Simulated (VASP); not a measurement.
# ZnPt (P4/mmm) in VASP: single point with PBEsol

Aim: the single point of ZnPt with PBEsol.

All numbers are computed with VASP 6.6.1; they aren't measurements. Logs are shortened: lines on timing, memory, paths and dates and some standing lists are left out, and cuts for length are marked.

### Step 1. The cell of the first run

The structure is tetragonal, space group P4/mmm (No. 123). The conventional cell has a = 2.864 Å, b = 2.864 Å, c = 3.510 Å, α = 90.00°, β = 90.00°, γ = 90.00°. Zn (site symmetry 4/mmm) has 8 Pt at 2.68 Å and 4 Zn at 2.86 Å within 3.5 Å. Within 3.5 Å of Pt (site symmetry 4/mmm) lie 8 Zn at 2.68 Å and 4 Pt at 2.86 Å.

### Step 2. Single point, PBEsol

Contents of INCAR:

```
PREC = Accurate
ENCUT = 520
EDIFF = 1E-6
ISMEAR = 0
SIGMA = 0.15
LREAL = False
LASPH = True
NELM = 100
ALGO = Fast
ISIF = 2
LWAVE = False
LCHARG = True
GGA = PS
LELF = True
LVHAR = True
NBANDS = 18
```

Contents of KPOINTS:

```
Automatic mesh
0
Gamma
  16 16 14
```

Contents of POSCAR:

```
ZnPt
1.0
    2.8640000000      0.0000000000      0.0000000000
    0.0000000000      2.8640000000      0.0000000000
    0.0000000000      0.0000000000      3.5100000000
Zn Pt
1 1
Direct
    0.5000000000      0.5000000000      0.5000000000
    0.0000000000      0.0000000000      0.0000000000
```

Potentials or basis: VASP PAW PBE potentials, release 64 (Zn, Pt).

Command:

```console
$ cat potpaw_PBE.64/Zn/POTCAR potpaw_PBE.64/Pt/POTCAR > POTCAR
$ mpirun -np 1 vasp_std > vasp.out
```

OUTCAR:

```text
PREC = Accurate
   ENCUT = 520
   EDIFF = 1E-6
   ISMEAR = 0
   LREAL = False
   LASPH = True
   NELM = 100
   ISIF = 2
   GGA = PS

 ion  position               nearest neighbor table
   1  0.500  0.500  0.500-   2 2.68   2 2.68   2 2.68   2 2.68   2 2.68   2 2.68   2 2.68   2 2.68

   2  0.000  0.000  0.000-   1 2.68   1 2.68   1 2.68   1 2.68   1 2.68   1 2.68   1 2.68   1 2.68

  LATTYP: Found a simple tetragonal cell.
 ALAT       =     2.8640000000
 C/A-ratio  =     1.2255586592

  Lattice vectors:

 A1 = (   2.8640000000,   0.0000000000,   0.0000000000)
 A2 = (   0.0000000000,   2.8640000000,   0.0000000000)
 A3 = (   0.0000000000,   0.0000000000,   3.5100000000)

Analysis of symmetry for initial positions (statically):
=====================================================================
 Subroutine PRICEL returns:
 Original cell was already a primitive cell.

 Routine SETGRP: Setting up the symmetry group for a
 simple tetragonal supercell.

 Subroutine GETGRP returns: Found 16 space group operations
 (whereof 16 operations were pure point group operations)
 out of a pool of 16 trial point group operations.

The static configuration has the point symmetry D_4h.

Analysis of symmetry for dynamics (positions and initial velocities):
=====================================================================
 Subroutine PRICEL returns:
 Original cell was already a primitive cell.

 Routine SETGRP: Setting up the symmetry group for a
 simple tetragonal supercell.

 Subroutine GETGRP returns: Found 16 space group operations
 (whereof 16 operations were pure point group operations)
 out of a pool of 16 trial point group operations.

The dynamic configuration has the point symmetry D_4h.

 Subroutine INISYM returns: Found 16 space group operations
 (whereof 16 operations are pure point group operations),
 and found     1 'primitive' translations

----------------------------------------------------------------------------------------

                                     Primitive cell

  volume of cell :      28.7908

  direct lattice vectors                    reciprocal lattice vectors
     2.864000000  0.000000000  0.000000000     0.349162011  0.000000000  0.000000000
     0.000000000  2.864000000  0.000000000     0.000000000  0.349162011  0.000000000
     0.000000000  0.000000000  3.510000000     0.000000000  0.000000000  0.284900285

  length of vectors
     2.864000000  2.864000000  3.510000000     0.349162011  0.349162011  0.284900285

  position of ions in fractional coordinates (direct lattice)
     0.500000000  0.500000000  0.500000000
     0.000000000  0.000000000  0.000000000

  ion indices of the primitive-cell ions
   primitive index   ion index
                 1           1
                 2           2

----------------------------------------------------------------------------------------

 KPOINTS: Automatic mesh

Automatic generation of k-mesh.
 Grid dimensions read from file:
 generate k-points for:   16   16   14

 Generating k-lattice:

  Cartesian coordinates                     Fractional coordinates (reciprocal lattice)
     0.021822626  0.000000000  0.000000000     0.062500000  0.000000000  0.000000000
     0.000000000  0.021822626  0.000000000     0.000000000  0.062500000  0.000000000
     0.000000000  0.000000000  0.020350020     0.000000000  0.000000000  0.071428571

  Length of vectors
     0.021822626  0.021822626  0.020350020

  Shift w.r.t. Gamma in fractional coordinates (k-lattice)
     0.000000000  0.000000000  0.000000000

 Subroutine IBZKPT returns following result:
 ===========================================

 Found    360 irreducible k-points:

 Following reciprocal coordinates:
            Coordinates               Weight
  0.000000  0.000000  0.000000      1.000000
  0.062500  0.000000  0.000000      4.000000
  0.125000  0.000000  0.000000      4.000000
  0.187500  0.000000  0.000000      4.000000
  0.250000  0.000000  0.000000      4.000000
  0.312500  0.000000  0.000000      4.000000
[... 16 lines left out ...]
  0.437500  0.125000  0.000000      8.000000
  0.500000  0.125000  0.000000      4.000000
 [... further k-points ...]
   k-points           NKPTS =    360   k-points in BZ     NKDIM =    360   number of bands    NBANDS=     18
   number of dos      NEDOS =    301   number of ions     NIONS =      2
   total plane-waves  NPLWV =  16128
   dimension x,y,z NGX =    24 NGY =   24 NGZ =   28
   dimension x,y,z NGXF=    48 NGYF=   48 NGZF=   56
   ions per type =               1   1
   NGX,Y,Z   is equivalent  to a cutoff of  13.93, 13.93, 13.26 a.u.
   NGXF,Y,Z  is equivalent  to a cutoff of  27.86, 27.86, 26.52 a.u.
 SYSTEM =  unknown system
   PREC   = accura    normal or accurate (medium, high low for compatibility)
   ISTART =      0    job   : 0-new  1-cont  2-samecut
   ICHARG =      2    charge: 1-file 2-atom 10-const
   ISPIN  =      1    spin polarized calculation?
   LNONCOLLINEAR =      F non collinear calculations
   LSORBIT =      F    spin-orbit coupling
   LASPH  =      T    aspherical Exc in radial PAW
   ENCUT  =  520.0 eV  38.22 Ry    6.18 a.u.   5.33  5.33  6.53*2*pi/ulx,y,z
   NELM   =    100;   NELMIN=  2; NELMDL= -5     # of ELM steps
   EDIFF  = 0.1E-05   stopping-criterion for ELM
   LREAL  =      F    real-space projection
   EDIFFG = 0.1E-04   stopping-criterion for IOM
   NSW    =      0    number of steps for IOM
   IBRION =     -1    ionic relax: 0-MD 1-quasi-New 2-CG
   NFREE  =      0    steps in history (QN), initial steepest desc. (CG)
   ISIF   =      2    stress and relaxation
   ISYM   =      2    0-nonsym 1-usesym 2-fastsym
   POTIM  = 0.5000    time-step for ionic-motion
   TEBEG  =    0.0;   TEEND  =   0.0 temperature during run
   PSTRESS=    0.0 pullay stress
   NELECT =      22.0000    total number of electrons
   NUPDOWN=      -1.0000    fix difference up-down
   EMIN   =  10.00;   EMAX   =-10.00  energy-range for DOS
   EFERMI =   0.00;   METHOD = LEGACY
   ISMEAR =     0;   SIGMA  =   0.15  broadening in eV -4-tet -1-fermi 0-gaus
   EFERMI_NEDOS =   21; number of points for ismear=-14 and -15
   IALGO  =     68    algorithm
   IMIX   =      4    mixing-type and parameters
     AMIX     =   0.40;   BMIX     =  1.00
     AMIX_MAG =   1.60;   BMIX_MAG =  1.00
  volume/ion in A,a.u.               =      14.40        97.14
  Fermi-wavevector in a.u.,A,eV,Ry     =   1.496688  2.828331 30.478080  2.240076
  Thomas-Fermi vector in A             =   2.608673
   LORBIT       =      0    0 simple, 1 ext, 2 COOP (PROOUT), +10 PAW based schemes
   GGA     = PS    functional components
   LHFCALC =     F    Hartree Fock is set to
   AEXX    =    0.0000 exact exchange contribution
   IVDW    =     0    specifies the selected vdW correction
   LEPSILON=     F    determine dielectric tensor
   LRPA    =     F    only Hartree local field effects (RPA)
 non-spin polarized calculation
 RMM-DIIS sequential band-by-band and
 Gauss-broadening in eV      SIGMA  =   0.15
  energy-cutoff  :      520.00
  volume of cell :       28.79
 maximum number of plane-waves:       797
 NGX is ok and might be reduce to    24
   NGX = 11   NGY = 11   NGZ = 13

 number of electron      22.0000007 magnetization

 Free energy of the ion-electron system (eV)
  ---------------------------------------------------
  ext. energy  EPLUGINS =         0.00000000
  ---------------------------------------------------
  free energy    TOTEN  =        -9.66554589 eV

  energy without entropy =       -9.66092324  energy(sigma->0) =       -9.66323457

 E-fermi :   7.1940     XC(G=0): -12.9712

 val. band max:        7.1754844885   @ k =   0.5000   0.4375   0.5000
 cond. band min:       7.2506484026   @ k =   0.2500   0.2500   0.5000
 fundamental gap:      0.0751639141
 Fermi energy:         7.1939722371

 k-point     1 :       0.0000    0.0000    0.0000
  band No.  band energies     occupation
      1      -3.1934      2.00000
      2      -0.4743      2.00000
      3      -0.4223      2.00000
      4       0.3296      2.00000
      5       0.3296      2.00000
      6       0.5589      2.00000
[... 10 lines left out ...]
     17      22.7321      0.00000
     18      24.6399      0.00000

 k-point     2 :       0.0625    0.0000    0.0000
  band No.  band energies     occupation
      1      -3.1071      2.00000
      2      -0.4490      2.00000
      3      -0.3998      2.00000
      4       0.3216      2.00000
      5       0.3366      2.00000
      6       0.5511      2.00000
[... 10 lines left out ...]
     17      23.2646      0.00000
     18      24.6913      0.00000

 k-point     3 :       0.1250    0.0000    0.0000
  band No.  band energies     occupation
      1      -2.8521      2.00000
      2      -0.3882      2.00000
      3      -0.3248      2.00000
      4       0.2991      2.00000
      5       0.3564      2.00000
      6       0.5290      2.00000
[... 10 lines left out ...]
     17      24.7422      0.00000
     18      24.8960      0.00000

 k-point     4 :       0.1875    0.0000    0.0000
  band No.  band energies     occupation
      1      -2.4404      2.00000
      2      -0.3106      2.00000
      3      -0.2007      2.00000
      4       0.2664      2.00000
      5       0.3864      2.00000
      6       0.4963      2.00000
[... 375 lines left out ...]
      4       0.1369      2.00000
      5       0.3697      2.00000
      6       0.6494      2.00000
[... 10 lines left out ...]
     17      21.0534      0.00000
     18      22.5194      0.00000

 k-point    23 :       0.4375    0.1250    0.0000
  band No.  band energies     occupation
      1      -0.1119      2.00000
      2       0.0815      2.00000
      3       0.0846      2.00000
      4       0.1238      2.00000
      5       0.3555      2.00000
      6       1.0322      2.00000
[... 10 lines left out ...]
     17      19.7843      0.00000
     18      22.1836      0.00000

 k-point    24 :       0.5000    0.1250    0.0000
  band No.  band energies     occupation
      1       0.0257      2.00000
      2       0.0552      2.00000
      3       0.0799      2.00000
      4       0.1196      2.00000
      5       0.3495      2.00000
      6       1.3037      2.00000
[... 10 lines left out ...]
     17      18.9647      0.00000
     18      22.1106      0.00000

 [... further k-points ...]

------------------------ aborting loop because EDIFF is reached ----------------------------------------

  FORCE on cell =-STRESS in cart. coord.  units (eV):
  Direction    XX          YY          ZZ          XY          YZ          ZX
  --------------------------------------------------------------------------------------
  -------------------------------------------------------------------------------------
  Total       -0.9704422     -0.9704422     -0.9324736      0.0000000      0.0000000      0.0000000
  in kB      -54.0041450    -54.0041450    -51.8912324      0.0000000      0.0000000      0.0000000
  external PRESSURE =     -53.2998408 kB  Pullay stress =       0.0000000 kB

 VOLUME and BASIS-vectors are now :
 -----------------------------------------------------------------------------
  energy-cutoff  :      520.00
  volume of cell :       28.79
      direct lattice vectors                 reciprocal lattice vectors
     2.864000000  0.000000000  0.000000000     0.349162011  0.000000000  0.000000000
     0.000000000  2.864000000  0.000000000     0.000000000  0.349162011  0.000000000
     0.000000000  0.000000000  3.510000000     0.000000000  0.000000000  0.284900285

 POSITION                                       TOTAL-FORCE (eV/Angst)
 -----------------------------------------------------------------------------------
      1.43200      1.43200      1.75500         0.000000      0.000000      0.000000
      0.00000      0.00000      0.00000         0.000000      0.000000      0.000000
 -----------------------------------------------------------------------------------
    total drift:                                0.000000      0.000000     -0.000000

  FREE ENERGIE OF THE ION-ELECTRON SYSTEM (eV)
  ---------------------------------------------------
  free  energy   TOTEN  =        -9.6655458921 eV

  energy  without entropy=       -9.6609232384  energy(sigma->0) =       -9.66323457
```

Wall time 5.1 min (1 thread of Oxide Virtual Turin-like, shared host); peak memory 0.27 GiB.

Results:

```yaml
Free_energy: -9.6655 eV
Pressure: -5.3 GPa
Band_gap_on_the_k_mesh: zero (band 11 reaches 10.35 eV, above the bottom of band 12 at 5.65 eV)
```

Levels at points of the mesh, in eV from the Fermi level:
```
           k point  band 9  band 10  band 11  band 12  band 13  band 14
(0.00, 0.00, 0.00)   -1.48    -1.48    -0.91     2.44     8.37     8.37
(0.50, 0.00, 0.00)   -4.13    -2.61    -1.58     1.17     9.11     9.72
(0.50, 0.50, 0.00)   -2.53    -0.40    -0.40     0.19     5.06     5.57
(0.00, 0.00, 0.50)   -2.38    -2.38    -1.88    -0.98    12.38    13.71
(0.50, 0.00, 0.50)   -1.87    -1.55    -1.31    -1.18     3.07     4.20
(0.50, 0.50, 0.50)   -1.26     0.21     2.73     5.12     5.12     5.51
```

Caveat: the PAW data sets were made with another functional, which shifts forces and pressure a little; spin-orbit coupling is left out, which moves the levels of the heavy elements.
